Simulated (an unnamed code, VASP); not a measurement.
# HfS2: VASP beside the unnamed code, part 2 of 2

One calculation is typed for both programs; each brings its own data sets. How far apart do they land? The cell is taken from a series of runs on this material, whose earlier steps may have relaxed, scaled, displaced or heated it; both programs get it as it stands.

VASP 6.6.1 and the unnamed code.

So far: The structure; the unnamed code: zone-centre phonons, PBEsol with D3(BJ).

**3. VASP: zone-centre phonons, PBEsol with D3(BJ)**

Level of this step: PBEsol with D3(BJ); plane waves and PAW (S, Hf_pv) (VASP).

The same cell, functional, mesh and smearing now go to VASP, with its own data sets.

Lines of VASP's logs that name or quote its potential files are left out.

The input, INCAR:

```
SYSTEM = HfS2
PREC = Accurate
ENCUT = 500
EDIFF = 1E-08
NELM = 120
ISMEAR = 0
SIGMA = 0.02
LREAL = .FALSE.
ALGO = Normal
GGA = PS
IVDW = 12
NBANDS = 17
LASPH = .TRUE.
LORBIT = 11
LWAVE = .FALSE.
LCHARG = .FALSE.
ISIF = 2
IBRION = 6
NFREE = 2
POTIM = 0.015
NSW = 1
GGA_COMPAT = .FALSE.
KPAR = 2
```

The input, POSCAR:

```
HfS2
1.0
    3.4954484730      0.0000000000      0.0000000000
   -1.7477242365      3.0271471753      0.0000000000
    0.0000000000      0.0000000000      5.3995920405
S Hf
2 1
Direct
    0.6666666667      0.3333333333      0.7274620060
    0.3333333333      0.6666666667      0.2725379940
    0.0000000000      0.0000000000      0.0000000000
```

The input, KPOINTS:

```
Automatic mesh
0
Gamma
15 15 8
0 0 0
```

The projector-augmented-wave data sets are S and Hf_pv (PBE family, release 64).

The run is started by

```bash
$ mpirun -np 2 vasp_std
```

Numbers of over 12 decimals in the logs are rounded to 6 here.

Output:

```text
[banner, memory and clock lines left out]
running    2 mpi-ranks, on    1 nodes
 distrk:  each k-point on    1 cores,    2 groups
 distr:  one band on    1 cores,    1 groups

 POSCAR found type information on POSCAR S Hf
 POSCAR found :  2 types and       3 ions
|                                                                             |
|               ----> ADVICE to this user running VASP <----                  |
|                                                                             |
|     You enforced a specific xc type in the INCAR file but a different       |
|     [... a line on the potential file left out ...]
|     I HOPE YOU KNOW WHAT YOU ARE DOING!                                     |
|                                                                             |

 LDA part: xc-table for (Slater+PW92), standard interpolation
 POSCAR, INCAR and KPOINTS ok, starting setup
 FFT: planning ... GRIDC
 FFT: planning ... GRID_SOFT
 FFT: planning ... GRID
 WAVECAR not read
 entering main loop
       N       E                     dE             d eps       ncg     rms          rms(c)
DAV:   1     0.844734984054E+02    0.84473E+02   -0.10979E+04  6528   0.114E+03
DAV:   2    -0.208520139809E+02   -0.10533E+03   -0.10247E+03  8622   0.241E+02
DAV:   3    -0.253022795291E+02   -0.44503E+01   -0.44371E+01  8610   0.432E+01
DAV:   4    -0.253493372595E+02   -0.47058E-01   -0.47037E-01  9125   0.516E+00
DAV:   5    -0.253501019770E+02   -0.76472E-03   -0.76461E-03  9040   0.616E-01    0.571E+01
DAV:   6    -0.240444549262E+02    0.13056E+01   -0.36334E+00  7694   0.933E+00    0.402E+01
DAV:   7    -0.239894933678E+02    0.54962E-01   -0.15507E+00  8760   0.734E+00    0.329E+00
DAV:   8    -0.239321800672E+02    0.57313E-01   -0.24077E-01  7740   0.302E+00    0.201E+00
DAV:   9    -0.239280907668E+02    0.40893E-02   -0.34467E-02  8694   0.107E+00    0.538E-01
DAV:  10    -0.239282363209E+02   -0.14555E-03   -0.25753E-03  8064   0.292E-01    0.292E-01
DAV:  11    -0.239282797022E+02   -0.43381E-04   -0.34894E-04  8544   0.115E-01    0.304E-01
DAV:  12    -0.239282428349E+02    0.36867E-04   -0.12677E-04  7603   0.651E-02    0.393E-02
DAV:  13    -0.239282433234E+02   -0.48849E-06   -0.84749E-06  8840   0.181E-02    0.506E-03
DAV:  14    -0.239282432538E+02    0.69531E-07   -0.35186E-07  8854   0.385E-03    0.195E-03
DAV:  15    -0.239282432487E+02    0.51639E-08   -0.41076E-08  8476   0.126E-03
   1 F= -.25005710E+02 E0= -.25005710E+02  d E =-.188016E-09
[... from here on, the cycles between the ionic steps are left out ...]
   2 F= -.25005087E+02 E0= -.25005087E+02  d E =-.476222E-09
   3 F= -.25005087E+02 E0= -.25005087E+02  d E =-.476233E-09
   4 F= -.25005165E+02 E0= -.25005165E+02  d E =-.260637E-11
   5 F= -.25003497E+02 E0= -.25003497E+02  d E =-.122140E-07
   6 F= -.25005156E+02 E0= -.25005156E+02  d E =-.110838E-09
   7 F= -.25005156E+02 E0= -.25005156E+02  d E =-.110833E-09
   8 F= -.25003646E+02 E0= -.25003646E+02  d E =-.116105E-09
 Finite differences progress:
  Degree of freedom:   4/  4
  Displacement:        1/  2
  Total:               7/  8
 bond charge predicted
       N       E                     dE             d eps       ncg     rms          rms(c)
DAV:   1    -0.239135449420E+02    0.12635E-01   -0.26798E+00  6532   0.127E+01    0.109E+00
DAV:   2    -0.239264571673E+02   -0.12912E-01   -0.14782E-01  8103   0.268E+00    0.446E-01
DAV:   3    -0.239263084562E+02    0.14871E-03   -0.18814E-03  8593   0.368E-01    0.252E-01
DAV:   4    -0.239261952817E+02    0.11317E-03   -0.36722E-04  9186   0.111E-01    0.126E-01
DAV:   5    -0.239261801923E+02    0.15089E-04   -0.63825E-05  8367   0.583E-02    0.559E-02
DAV:   6    -0.239261800957E+02    0.96607E-07   -0.69739E-06  8446   0.173E-02    0.294E-02
DAV:   7    -0.239261803955E+02   -0.29981E-06   -0.63391E-06  7264   0.127E-02    0.206E-02
DAV:   8    -0.239261800055E+02    0.39000E-06   -0.15282E-06  7173   0.678E-03    0.504E-03
DAV:   9    -0.239261800218E+02   -0.16324E-07   -0.14178E-07  8783   0.213E-03    0.272E-03
DAV:  10    -0.239261800215E+02    0.37471E-09   -0.35685E-09  3969   0.481E-04
   9 F= -.25003646E+02 E0= -.25003646E+02  d E =-.116134E-09
 Finite differences progress:
  Degree of freedom:   4/  4
  Displacement:        2/  2
  Total:               8/  8
```

Hardware: 2 MPI ranks of AMD EPYC 7R43 (Zen 3), shared host.

Parts of OUTCAR (step 3):

```text
ion  position               nearest neighbor table
   1  0.667  0.333  0.727-   3 2.50   3 2.50   3 2.50
   2  0.333  0.667  0.273-   3 2.50   3 2.50   3 2.50
   3  0.000  0.000  0.000-   1 2.50   2 2.50   1 2.50   2 2.50   1 2.50   2 2.50

  LATTYP: Found a hexagonal cell.
 ALAT       =     3.4954484730
 C/A-ratio  =     1.5447494312

 Subroutine GETGRP returns: Found 12 space group operations
 (whereof 12 operations were pure point group operations)

The static configuration has the point symmetry D_3d.

 Found    192 irreducible k-points:

   k-points           NKPTS =    192   k-points in BZ     NKDIM =    192   number of bands    NBANDS=     17

   dimension x,y,z NGX =    28 NGY =   28 NGZ =   40
   dimension x,y,z NGXF=    56 NGYF=   56 NGZF=   80

   ENCUT  =  500.0 eV  36.75 Ry    6.06 a.u.   6.37  6.37  9.84*2*pi/ulx,y,z

   NELECT =      22.0000    total number of electrons

 k-points in reciprocal lattice and weights: Automatic mesh
   0.00000000  0.00000000  0.00000000       0.001
   0.06666667  0.00000000  0.00000000       0.003
   0.13333333  0.00000000  0.00000000       0.003
   0.20000000  0.00000000  0.00000000       0.003
   0.26666667  0.00000000  0.00000000       0.003
   0.33333333 -0.00000000  0.00000000       0.003
   0.40000000 -0.00000000  0.00000000       0.003
   0.46666667  0.00000000  0.00000000       0.003
   0.06666667  0.06666667  0.00000000       0.003
[...]
0.33333333  0.26666667  0.50000000       0.007
   0.33333333  0.33333333  0.50000000       0.001

 Edisp (eV)   -1.07747

 average (electrostatic) potential at core
       1 -85.9061       2 -85.8367       3 -36.9799

 E-fermi :   5.4359

 k-point     1 :       0.0000    0.0000    0.0000
  band No.  band energies     occupation
    ...
      7       1.9836      2.00000
      8       1.9836      2.00000
      9       4.9345      2.00000
     10       4.9345      2.00000
     11       5.3675      2.00000
     12       6.8426      0.00000
     13       6.8426      0.00000
     14       7.1859      0.00000
     15       9.9087      0.00000
     16       9.9087      0.00000
    ...

 k-point     2 :       0.0667    0.0000    0.0000
  band No.  band energies     occupation
    ...
      7       1.9184      2.00000
      8       2.0139      2.00000
      9       4.5061      2.00000
     10       4.7566      2.00000
     11       5.2949      2.00000
     12       6.8469      0.00000
     13       7.0289      0.00000
     14       7.2789      0.00000
     15       9.7450      0.00000
     16       9.9333      0.00000
    ...

 k-point     3 :       0.1333    0.0000    0.0000
  band No.  band energies     occupation
    ...
      7       1.7613      2.00000
      8       2.0956      2.00000
      9       3.5883      2.00000
     10       4.3795      2.00000
     11       5.0410      2.00000
     12       6.6744      0.00000
     13       7.4192      0.00000
     14       7.5634      0.00000
     15       9.8840      0.00000
     16      10.0517      0.00000
    ...

 Edisp (eV)   -1.07747

  Total       1.08360     1.08360     1.08886    -0.00000     0.00000    -0.00000
  in kB      30.38674    30.38674    30.53420    -0.00000     0.00000    -0.00000
  external pressure =       30.44 kB  Pullay stress =        0.00 kB

  energy-cutoff  :      500.00
  volume of cell :       57.13
      direct lattice vectors                 reciprocal lattice vectors
     3.495448473  0.000000000  0.000000000     0.286086323  0.165172015  0.000000000
    -1.747724237  3.027147175  0.000000000     0.000000000  0.330344031  0.000000000
     0.000000000  0.000000000  5.399592040     0.000000000  0.000000000  0.185199177

 POSITION                                       TOTAL-FORCE (eV/Angst)
 -----------------------------------------------------------------------------------
      1.74772      1.00905      3.92800        -0.000000      0.000000     -0.081945
     -0.00000      2.01810      1.47159        -0.000000      0.000000     -0.192070
      0.00000      0.00000     -0.01500         0.000000     -0.000000      0.274015
 -----------------------------------------------------------------------------------
    total drift:                                0.000001     -0.000000      0.000050

  FREE ENERGIE OF THE ION-ELECTRON SYSTEM (eV)
  ---------------------------------------------------
  free  energy   TOTEN  =       -25.0036459550 eV

  energy  without entropy=      -25.0036459549  energy(sigma->0) =      -25.00364595

 Eigenvectors and eigenvalues of the dynamical matrix
 ----------------------------------------------------

   1 f  =   10.799881 THz    67.857652 2PiTHz  360.245247 cm-1    44.664698 meV
             X         Y         Z           dx          dy          dz
      1.747724  1.009049  3.927998     0.000000   -0.000000    0.707107
     -0.000000  2.018098  1.471594     0.000000    0.000000   -0.707107
      0.000000  0.000000  0.000000    -0.000000    0.000000    0.000000

   2 f  =    9.726079 THz    61.110759 2PiTHz  324.427086 cm-1    40.223814 meV
             X         Y         Z           dx          dy          dz
      1.747724  1.009049  3.927998     0.000000    0.000000    0.606456
     -0.000000  2.018098  1.471594     0.000000    0.000000    0.606456
      0.000000  0.000000  0.000000    -0.000000   -0.000000   -0.514220

   3 f  =    8.101382 THz    50.902486 2PiTHz  270.233022 cm-1    33.504610 meV
             X         Y         Z           dx          dy          dz
      1.747724  1.009049  3.927998    -0.000000   -0.707107   -0.000000
     -0.000000  2.018098  1.471594     0.000000    0.707107    0.000000
      0.000000  0.000000  0.000000    -0.000000    0.000000    0.000000

   4 f  =    8.101382 THz    50.902486 2PiTHz  270.233022 cm-1    33.504610 meV
             X         Y         Z           dx          dy          dz
      1.747724  1.009049  3.927998    -0.707107    0.000000   -0.000000
     -0.000000  2.018098  1.471594     0.707107   -0.000000    0.000000
      0.000000  0.000000  0.000000    -0.000000    0.000000    0.000000

   5 f  =    5.053972 THz    31.755045 2PiTHz  168.582370 cm-1    20.901541 meV
             X         Y         Z           dx          dy          dz
      1.747724  1.009049  3.927998    -0.000000    0.606426    0.000000
     -0.000000  2.018098  1.471594    -0.000000    0.606426    0.000000
      0.000000  0.000000  0.000000     0.000000   -0.514290    0.000000

   6 f  =    5.053972 THz    31.755045 2PiTHz  168.582370 cm-1    20.901541 meV
             X         Y         Z           dx          dy          dz
      1.747724  1.009049  3.927998     0.606426    0.000000   -0.000000
     -0.000000  2.018098  1.471594     0.606426   -0.000000    0.000000
      0.000000  0.000000  0.000000    -0.514290    0.000000    0.000000

   7 f/i=    0.000947 THz     0.005950 2PiTHz    0.031590 cm-1     0.003917 meV
             X         Y         Z           dx          dy          dz
      1.747724  1.009049  3.927998    -0.363551    0.008837   -0.000000
     -0.000000  2.018098  1.471594    -0.363551    0.008837   -0.000000
      0.000000  0.000000  0.000000    -0.857363    0.020839   -0.000000

   8 f/i=    0.000947 THz     0.005950 2PiTHz    0.031590 cm-1     0.003917 meV
             X         Y         Z           dx          dy          dz
      1.747724  1.009049  3.927998     0.008837    0.363551   -0.000000
     -0.000000  2.018098  1.471594     0.008837    0.363551   -0.000000
      0.000000  0.000000  0.000000     0.020839    0.857363   -0.000000

   9 f/i=    0.001026 THz     0.006446 2PiTHz    0.034222 cm-1     0.004243 meV
             X         Y         Z           dx          dy          dz
      1.747724  1.009049  3.927998     0.000000    0.000000    0.363608
     -0.000000  2.018098  1.471594     0.000000    0.000000    0.363608
      0.000000  0.000000  0.000000     0.000000    0.000000    0.857658

 ELASTIC MODULI CONTR FROM IONIC RELAXATION (kBar)
 Direction    XX          YY          ZZ          XY          YZ          ZX
 --------------------------------------------------------------------------------
 XX        -576.2270   -321.2181   -646.5920     -0.0000    328.0565      0.0000
 YY        -321.2181   -576.2270   -646.5920     -0.0000   -328.0565      0.0000
 ZZ        -646.5920   -646.5920   -931.7142     -0.0000      0.0000      0.0000
 XY          -0.0000     -0.0000     -0.0000   -127.5045     -0.0000    328.0564
 YZ         328.0565   -328.0565      0.0000     -0.0000   -844.0572      0.0000
 ZX           0.0000      0.0000      0.0000    328.0564      0.0000   -844.0566
 --------------------------------------------------------------------------------

 total charge
# of ion       s       p       d       tot
------------------------------------------
    1        1.342   2.416   0.000   3.758
    2        1.342   2.416   0.000   3.758
    3        0.324   6.597   1.574   8.494
--------------------------------------------------
tot          3.008  11.429   1.574  16.010

[... 3 further parts left out ...]
```

Harder data sets than Hf_pv exist (the GW ones), and pressures, volumes and forces can shift noticeably with them.

Levels, forces or a CONTCAR printed for this step are those of its last displaced cell, not of the structure at rest.

**4. Comparison**

Known differences besides the potentials themselves: the data sets hold 38 valence electrons in the unnamed code (on its PAW soft_1 files) and 22 in VASP; the cutoff is 420 eV in the unnamed code and 500 eV in VASP; the unnamed code makes its cores anew for this functional, VASP keeps those of its PBE data sets; the unnamed code takes the dispersion share of the force constants at frozen C6 weights, VASP differentiates the full forces; VASP uses finite displacements, the unnamed code perturbation theory. Total energies have different zeros and are not compared.

The two programs side by side:

```tsv
quantity	unnamed code	VASP	difference
optical mode 1 to 2 (cm⁻¹)	168.7	168.6	+0.09 %
optical mode 3 to 4 (cm⁻¹)	270.3	270.2	+0.02 %
optical mode 5 (cm⁻¹)	323.2	324.4	-0.38 %
optical mode 6 (cm⁻¹)	359.3	360.2	-0.26 %
```

Modes are paired by rising frequency, not by their patterns, so a pair may set unlike modes beside each other; they are those without the splitting of longitudinal modes.

**5. Outcome**

```yaml
r_m_s_difference_of_the_optical_zone_centre_modes_each_program_s_sorted_by_frequency_zone_centre_phonons_pbesol_with_d3_bj: 0.64 cm⁻¹
```

What this shows: The r.m.s. difference of the optical zone-centre modes, each program's sorted by frequency is 0.64 cm⁻¹ (zone-centre phonons, PBEsol with D3(BJ)). The data sets hold unlike numbers of valence electrons (38 in the unnamed code and 22 in VASP), so part of the differences may come from the potentials. Such differences can come from data sets, numerical settings and the points named under the comparisons, not from the functional's error against experiment.

[Lines on the potential files, build, host, timing and source positions are cut from VASP's logs without a mark.]

[Logs are printed without paths, hosts, clocks, repeated set-up lines and the standing remarks that a program may print on its own settings, such as how far it seeks lower states.]

[Hosts, paths, dates, database ids (printed as entryN), source tags and the programs' standing remarks are cut or masked in the printed files.]

[VASP runs that did not converge can be left out without a line of their own.]
